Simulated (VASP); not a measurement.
## Ta2PdSe6 (C2/m): band edges, masses and strain

The runs below take Ta2PdSe6 at its given cell and follow the band edges through several levels. The start is a computed cell from the Materials Project.

Method: LDA; plane waves and PAW (Ta_pv, Pd, Se), in the first sound run; inputs show where later runs differ, in VASP 6.6.1.

Report form: the programs' logs are mostly left out.

### Step 1. The starting structure

Symmetry: C2/m, No. 12, monoclinic system. The conventional cell has a = 13.138 Å, b = 3.400 Å, c = 10.751 Å, α = 90.00°, β = 118.28°, γ = 90.00°. Ta has 7 Se at 2.61 to 2.75 Å nearest. Nearest to Pd lie 4 Se at 2.46 Å. Nearest to Se lie 1 Pd at 2.46 Å and 2 Ta at 2.61 Å. Se has 3 Ta at 2.63 to 2.75 Å nearest. Se has 1 Pd at 2.46 Å and 2 Ta at 2.62 Å nearest. Farther neighbours and most contacts between anions are not listed.

Coordinates:

```cif
data_structure
_symmetry_space_group_name_H-M 'C2/m'
_symmetry_Int_Tables_number 12
_cell_length_a 13.1379
_cell_length_b 3.3997
_cell_length_c 10.7514
_cell_angle_alpha 90.000
_cell_angle_beta 118.283
_cell_angle_gamma 90.000
_cell_volume 422.88
loop_
_atom_site_label
_atom_site_type_symbol
_atom_site_symmetry_multiplicity
_atom_site_Wyckoff_symbol
_atom_site_fract_x
_atom_site_fract_y
_atom_site_fract_z
_atom_site_occupancy
Ta1 Ta 4 i 0.68082 0.00000 0.29187 1
Pd1 Pd 2 a 0.00000 0.00000 0.00000 1
Se1 Se 4 i 0.71286 0.50000 0.12950 1
Se2 Se 4 i 0.16291 0.50000 0.53653 1
Se3 Se 4 i 0.01294 0.00000 0.23630 1
```

### Step 2. Relaxation of the atoms

The cell is kept as given; the atoms are relaxed first, so that no residual force shifts the band edges.

The input, INCAR:

```
SYSTEM = Ta2PdSe6
PREC = Accurate
ENCUT = 400
EDIFF = 1E-06
NELM = 100
ISMEAR = 0
SIGMA = 0.02
LREAL = .FALSE.
ALGO = Normal
GGA = CA
NBANDS = 43
LORBIT = 11
LWAVE = .FALSE.
LCHARG = .FALSE.
KPAR = 8
IBRION = 2
NSW = 40
ISIF = 2
EDIFFG = -0.005
```

The input, POSCAR:

```
Ta2PdSe6
1.0
    6.5689680000     -1.6998340000      0.0000000000
    6.5689680000      1.6998340000      0.0000000000
   -5.0943160000      0.0000000000      9.4678490000
Ta Pd Se
2 1 6
Direct
    0.6808220000      0.6808220000      0.2918740000
    0.3191780000      0.3191780000      0.7081260000
    0.0000000000      0.0000000000      0.0000000000
    0.2128580000      0.2128580000      0.1295010000
    0.7871420000      0.7871420000      0.8704990000
    0.6629060000      0.6629060000      0.5365250000
    0.0129370000      0.0129370000      0.2363030000
    0.9870630000      0.9870630000      0.7636970000
    0.3370940000      0.3370940000      0.4634750000
```

The input, KPOINTS:

```
Automatic mesh
0
Gamma
8 8 4
0 0 0
```

PAW data sets: Ta_pv, Pd and Se (LDA family, release 64).

On the command line:

```bash
$ mpirun -np 8 vasp_std
```

It took 7.4 min on 8 MPI ranks of Intel Xeon 6975P-C (Granite Rapids), shared host; peak memory 5.3 GiB.

The run keeps the 4 symmetry operations of its start, so it cannot find a distortion of lower symmetry.

The steps of the relaxation:

```csv
step,energy less that of the first step (eV),largest force (eV/Å)
1,0.0000,0.3168
2,-0.0199,0.2102
3,-0.0216,0.1844
4,-0.0255,0.0790
5,-0.0261,0.0893
6,-0.0275,0.0674
7,-0.0285,0.0703
8,-0.0293,0.0410
9,-0.0293,0.0506
10,-0.0299,0.0392
11,-0.0301,0.0293
12,-0.0303,0.0176
13,-0.0304,0.0178
14,-0.0305,0.0125
15,-0.0305,0.0115
16,-0.0305,0.0027
```

The atoms that moved most (Å):

```csv
atom,dx,dy,dz,length
Se6,0.054,0.000,0.015,0.056
Se9,-0.054,0.000,-0.015,0.056
Ta1,-0.033,0.000,-0.022,0.040
Ta2,0.033,0.000,0.022,0.040
Se5,0.028,0.000,-0.012,0.031
Se4,-0.028,0.000,0.012,0.031
Se7,-0.014,0.000,-0.018,0.023
Se8,0.014,0.000,0.018,0.023
```

The relaxed structure:

```cif
data_structure
_symmetry_space_group_name_H-M 'P 1'
_symmetry_Int_Tables_number 1
_cell_length_a 6.7853
_cell_length_b 6.7853
_cell_length_c 10.7514
_cell_angle_alpha 117.305
_cell_angle_beta 117.305
_cell_angle_gamma 29.016
_cell_volume 211.44
loop_
_atom_site_label
_atom_site_type_symbol
_atom_site_fract_x
_atom_site_fract_y
_atom_site_fract_z
_atom_site_occupancy
Ta1 Ta 0.67739 0.67739 0.28956 1
Ta2 Ta 0.32261 0.32261 0.71044 1
Pd3 Pd 0.00000 0.00000 0.00000 1
Se4 Se 0.21122 0.21122 0.13078 1
Se5 Se 0.78878 0.78878 0.86922 1
Se6 Se 0.66761 0.66761 0.53811 1
Se7 Se 0.01110 0.01110 0.23436 1
Se8 Se 0.98890 0.98890 0.76564 1
Se9 Se 0.33239 0.33239 0.46189 1
```

This step gave:

```
SCF cycles              : 95
electrons               : 68
bands                   : 43
irreducible k-points    : 78
symmetry operations     : 4
free energy (TOTEN)     : -63.1904 eV
energy at zero smearing : -63.1901 eV
Fermi energy            : 3.676 eV
pressure                : -3.459 GPa
metallic                : yes
```

The relaxation ends 3.4 meV an atom lower, with a largest force of 0.0027 eV/Å.

### Step 3. Bands on a dense mesh

A dense even mesh and a path are solved together, since either alone can miss a band edge.

INCAR, as its differences from that of step 2:

```diff
@@ -10,3 +10,3 @@
 GGA = CA
-NBANDS = 43
+NBANDS = 56
 LORBIT = 11
@@ -15,5 +15,2 @@
 KPAR = 8
-IBRION = 2
-NSW = 40
 ISIF = 2
-EDIFFG = -0.005
```

The input, POSCAR:

```
Ta2PdSe6
1.0
    6.5689680000     -1.6998340000      0.0000000000
    6.5689680000      1.6998340000      0.0000000000
   -5.0943160000      0.0000000000      9.4678490000
Ta Pd Se
2 1 6
Direct
    0.6773901196      0.6773901196      0.2895620283
    0.3226098804      0.3226098804      0.7104379717
    0.0000000000      0.0000000000      0.0000000000
    0.2112206589      0.2112206589      0.1307840231
    0.7887793411      0.7887793411      0.8692159769
    0.6676103896      0.6676103896      0.5381138066
    0.0111043825      0.0111043825      0.2343583461
    0.9888956175      0.9888956175      0.7656416539
    0.3323896104      0.3323896104      0.4618861934
```

The input, KPOINTS:

```
Automatic mesh
0
Gamma
12 12 4
0 0 0
```

The input, KPOINTS_OPT:

```
Line mode
24
Line-mode
Reciprocal
  0.00000000   0.00000000   0.50000000 X
  0.00000000   0.00000000   0.00000000 GAMMA

  0.00000000   0.00000000   0.00000000 GAMMA
  0.00000000  -0.50000000   0.00000000 Y

  0.00000000  -0.50000000   0.50000000 L
  0.00000000   0.00000000   0.00000000 GAMMA

  0.00000000   0.00000000   0.00000000 GAMMA
  0.50000000   0.50000000  -0.50000000 Z

  0.50000000   0.50000000   0.00000000 N
  0.00000000   0.00000000   0.00000000 GAMMA

  0.00000000   0.00000000   0.00000000 GAMMA
  0.50000000   0.00000000  -0.50000000 M

  0.50000000   0.00000000   0.00000000 R
  0.00000000   0.00000000   0.00000000 GAMMA
```

On the command line:

```bash
$ mpirun -np 8 vasp_std
```

Elapsed: 4.8 min, on 8 MPI ranks; peak memory 13 GiB.

This step gave:

| Property | Result |
| --- | --- |
| SCF cycles | 15 |
| bands | 56 |
| irreducible k-points | 164 |
| free energy (TOTEN) | -63.1852 eV |
| energy at zero smearing | -63.1849 eV |
| Fermi energy | 3.668 eV |
| pressure | -3.345 GPa |

Electronic bands along the path, in eV, zero at the Fermi level; # counts the bands kept:

```csv
point,#19,#20,#21,#22,#23,#24,#25,#26
X,-0.82,-0.68,-0.68,0.41,0.41,0.72,1.09,2.10
0.48 of the way,-1.01,-0.77,-0.27,0.15,0.62,0.96,1.24,2.17
Γ,-1.06,-0.65,-0.01,0.01,0.44,1.35,1.69,1.85
0.48 of the way,-1.35,-1.26,-0.86,-0.16,0.98,1.67,1.72,2.03
Y,-1.25,-1.21,-0.93,-0.66,-0.04,1.22,1.67,2.72
jump to L,-1.27,-1.21,-0.84,-0.63,0.02,1.24,1.70,2.76
0.48 of the way,-1.38,-1.34,-0.93,-0.18,1.08,1.67,1.78,1.87
Γ,-1.06,-0.65,-0.01,0.01,0.44,1.35,1.69,1.85
0.48 of the way,-1.33,-0.83,-0.06,-0.02,0.41,1.04,1.65,1.99
Z,-1.31,-1.11,-0.05,0.09,0.38,0.67,1.80,1.85
jump to N,-1.16,-0.85,-0.65,0.38,0.40,0.64,1.17,1.88
0.52 of the way,-1.13,-0.80,-0.29,0.02,0.57,0.91,1.23,2.05
Γ,-1.06,-0.65,-0.01,0.01,0.44,1.35,1.69,1.85
0.52 of the way,-1.38,-1.34,-0.93,-0.18,1.08,1.67,1.78,1.87
M,-1.27,-1.21,-0.84,-0.63,0.02,1.24,1.70,2.76
jump to R,-1.25,-1.21,-0.93,-0.66,-0.04,1.22,1.67,2.72
0.52 of the way,-1.35,-1.26,-0.86,-0.16,0.98,1.67,1.72,2.03
Γ,-1.06,-0.65,-0.01,0.01,0.44,1.35,1.69,1.85
```

Of the projections kept (Ta, Pd, Se), the largest for each band there; the rest of the weight can lie on other orbitals:

| point | #19 | #20 | #21 | #22 | #23 | #24 | #25 | #26 |
| --- | --- | --- | --- | --- | --- | --- | --- | --- |
| X | Se 0.57 | Se 0.90 | Se 0.36 | Ta 0.68 | Ta 0.42 | Se 0.86 | Se 0.56 | Ta 0.66 |
| Γ | Se 0.65 | Se 0.76 | Ta 0.74 | Se 0.65 | Se 0.90 | Se 0.53 | Se 0.44 | Ta 0.58 |
| Y | Se 0.83 | Se 0.72 | Se 0.77 | Pd 0.78 | Ta 0.78 | Ta 0.53 | Se 0.43 | Ta 0.84 |
| L | Se 0.83 | Se 0.46 | Se 0.77 | Pd 0.76 | Ta 0.73 | Ta 0.63 | Se 0.49 | Ta 0.88 |
| Γ | Se 0.65 | Se 0.76 | Ta 0.74 | Se 0.65 | Se 0.90 | Se 0.53 | Se 0.44 | Ta 0.58 |
| Z | Ta 0.36 | Se 0.73 | Se 0.64 | Ta 0.52 | Se 0.87 | Ta 0.58 | Ta 0.65 | Se 0.47 |

At -3.3 GPa the cell is away from the equilibrium volume of this level: left free, it would shrink.

### Step 4. Bands with spin-orbit coupling

This step: LDA, spin-orbit coupling; plane waves and PAW (Ta_pv, Pd, Se) (VASP 6.6.1).

Spin-orbit coupling can split and shift the band edges, more so for heavy elements, so the bands are solved again with spinors.

INCAR, as its differences from that of step 3:

```diff
@@ -10,3 +10,9 @@
 GGA = CA
-NBANDS = 56
+LNONCOLLINEAR = .TRUE.
+MAGMOM = 0 0 0 0 0 0 0 0 0 0 0 0 0 0 0 0 0 0 0 0 0 0 0 0 0 0 0
+NBANDS = 86
+GGA_COMPAT = .FALSE.
+LASPH = .TRUE.
+LSORBIT = .TRUE.
+LMAXMIX = 4
 LORBIT = 11
```

POSCAR is that of step 3.

The input, KPOINTS:

```
Automatic mesh
0
Gamma
8 8 4
0 0 0
```

KPOINTS_OPT, as its differences from that of step 3:

```diff
@@ -1,3 +1,3 @@
 Line mode
-24
+16
 Line-mode
```

On the command line:

```bash
$ mpirun -np 8 vasp_ncl
```

Run time: 13 min. Hardware: 8 MPI ranks; peak memory 20 GiB.

LASPH is on here and off in scalar runs of this session, so a comparison with those holds both changes.

Numbers from this step:

| Property | Result |
| --- | --- |
| SCF cycles | 16 |
| bands | 86 |
| irreducible k-points | 78 |
| free energy (TOTEN) | -64.7753 eV |
| energy at zero smearing | -64.7750 eV |
| Fermi energy | 3.690 eV |
| pressure | -3.417 GPa |

The spin moment in the PAW sphere vanishes on all atoms.

On-site spin-orbit energy by atom:

```csv
atom,on-site spin-orbit energy (eV)
Ta1,-1.39
Ta2,-1.39
Pd3,-0.07
Se4,-0.05
Se5,-0.05
Se6,-0.05
Se7,-0.05
Se8,-0.05
Se9,-0.05
```

The electronic bands at the labelled points (eV, zero at the Fermi level; # counts the bands kept):

```
          point    #41    #42    #43    #44    #45    #46   #47   #48
              X  -0.64  -0.64   0.38   0.38   0.40   0.40  0.70  0.70
0.47 of the way  -0.29  -0.29   0.15   0.15   0.60   0.60  0.93  0.93
              Γ  -0.06  -0.06   0.04   0.04   0.42   0.42  1.35  1.35
0.47 of the way  -0.87  -0.87  -0.16  -0.16   0.94   0.94  1.61  1.61
              Y  -0.92  -0.92  -0.64  -0.64  -0.04  -0.04  1.20  1.20
      jump to L  -0.84  -0.84  -0.62  -0.62   0.02   0.02  1.22  1.22
0.47 of the way  -0.97  -0.97  -0.19  -0.19   1.06   1.06  1.63  1.63
              Γ  -0.06  -0.06   0.04   0.04   0.42   0.42  1.35  1.35
0.47 of the way  -0.10  -0.10   0.01   0.01   0.39   0.39  1.05  1.05
              Z  -0.09  -0.09   0.11   0.11   0.35   0.35  0.68  0.68
      jump to N  -0.65  -0.65   0.35   0.35   0.36   0.36  0.64  0.64
0.53 of the way  -0.29  -0.29   0.00   0.00   0.55   0.55  0.91  0.91
              Γ  -0.06  -0.06   0.04   0.04   0.42   0.42  1.35  1.35
0.47 of the way  -0.90  -0.90  -0.16  -0.16   0.98   0.98  1.55  1.55
              M  -0.84  -0.84  -0.62  -0.62   0.02   0.02  1.22  1.22
      jump to R  -0.92  -0.92  -0.64  -0.64  -0.04  -0.04  1.20  1.20
0.53 of the way  -0.87  -0.87  -0.16  -0.16   0.94   0.94  1.61  1.61
              Γ  -0.06  -0.06   0.04   0.04   0.42   0.42  1.35  1.35
```

Of the projections kept (Ta, Pd, Se), the largest for each band there; the rest of the weight can lie on other orbitals:

| point | #41 | #42 | #43 | #44 | #45 | #46 | #47 | #48 |
| --- | --- | --- | --- | --- | --- | --- | --- | --- |
| X | Se 0.86 | Se 0.86 | Ta 0.41 | Ta 0.41 | Ta 0.67 | Ta 0.67 | Se 0.82 | Se 0.82 |
| Γ | Ta 0.46 | Ta 0.46 | Se 0.48 | Se 0.48 | Se 0.88 | Se 0.88 | Se 0.54 | Se 0.54 |
| Y | Se 0.77 | Se 0.77 | Pd 0.79 | Pd 0.79 | Ta 0.77 | Ta 0.77 | Ta 0.53 | Ta 0.53 |
| L | Se 0.77 | Se 0.77 | Pd 0.77 | Pd 0.77 | Ta 0.72 | Ta 0.72 | Ta 0.63 | Ta 0.63 |
| Γ | Ta 0.46 | Ta 0.46 | Se 0.48 | Se 0.48 | Se 0.88 | Se 0.88 | Se 0.54 | Se 0.54 |
| Z | Se 0.58 | Se 0.58 | Ta 0.43 | Ta 0.43 | Se 0.84 | Se 0.84 | Ta 0.53 | Ta 0.53 |

### Step 5. Summary of results

```
gap, LDA                     : none
gap with spin-orbit coupling : none
```

In words: At this level the bands overlap or touch. Masses were not obtained, since there is no gap at this level. The strain response was not obtained, since there is no gap at this level.

[Lines on the potential files, build, host, timing and source positions are cut from VASP's logs without a mark.]

[Logs are printed without paths, hosts, clocks, repeated set-up lines and the standing remarks that a program may print on its own settings, such as how far it seeks lower states.]

[Hosts, paths, dates, database ids (printed as entryN), source tags and the programs' standing remarks are cut or masked in the printed files.]

[In band tables of VASP the shares of atoms and orbitals are scaled to a sum of 1 inside the atoms' spheres.]
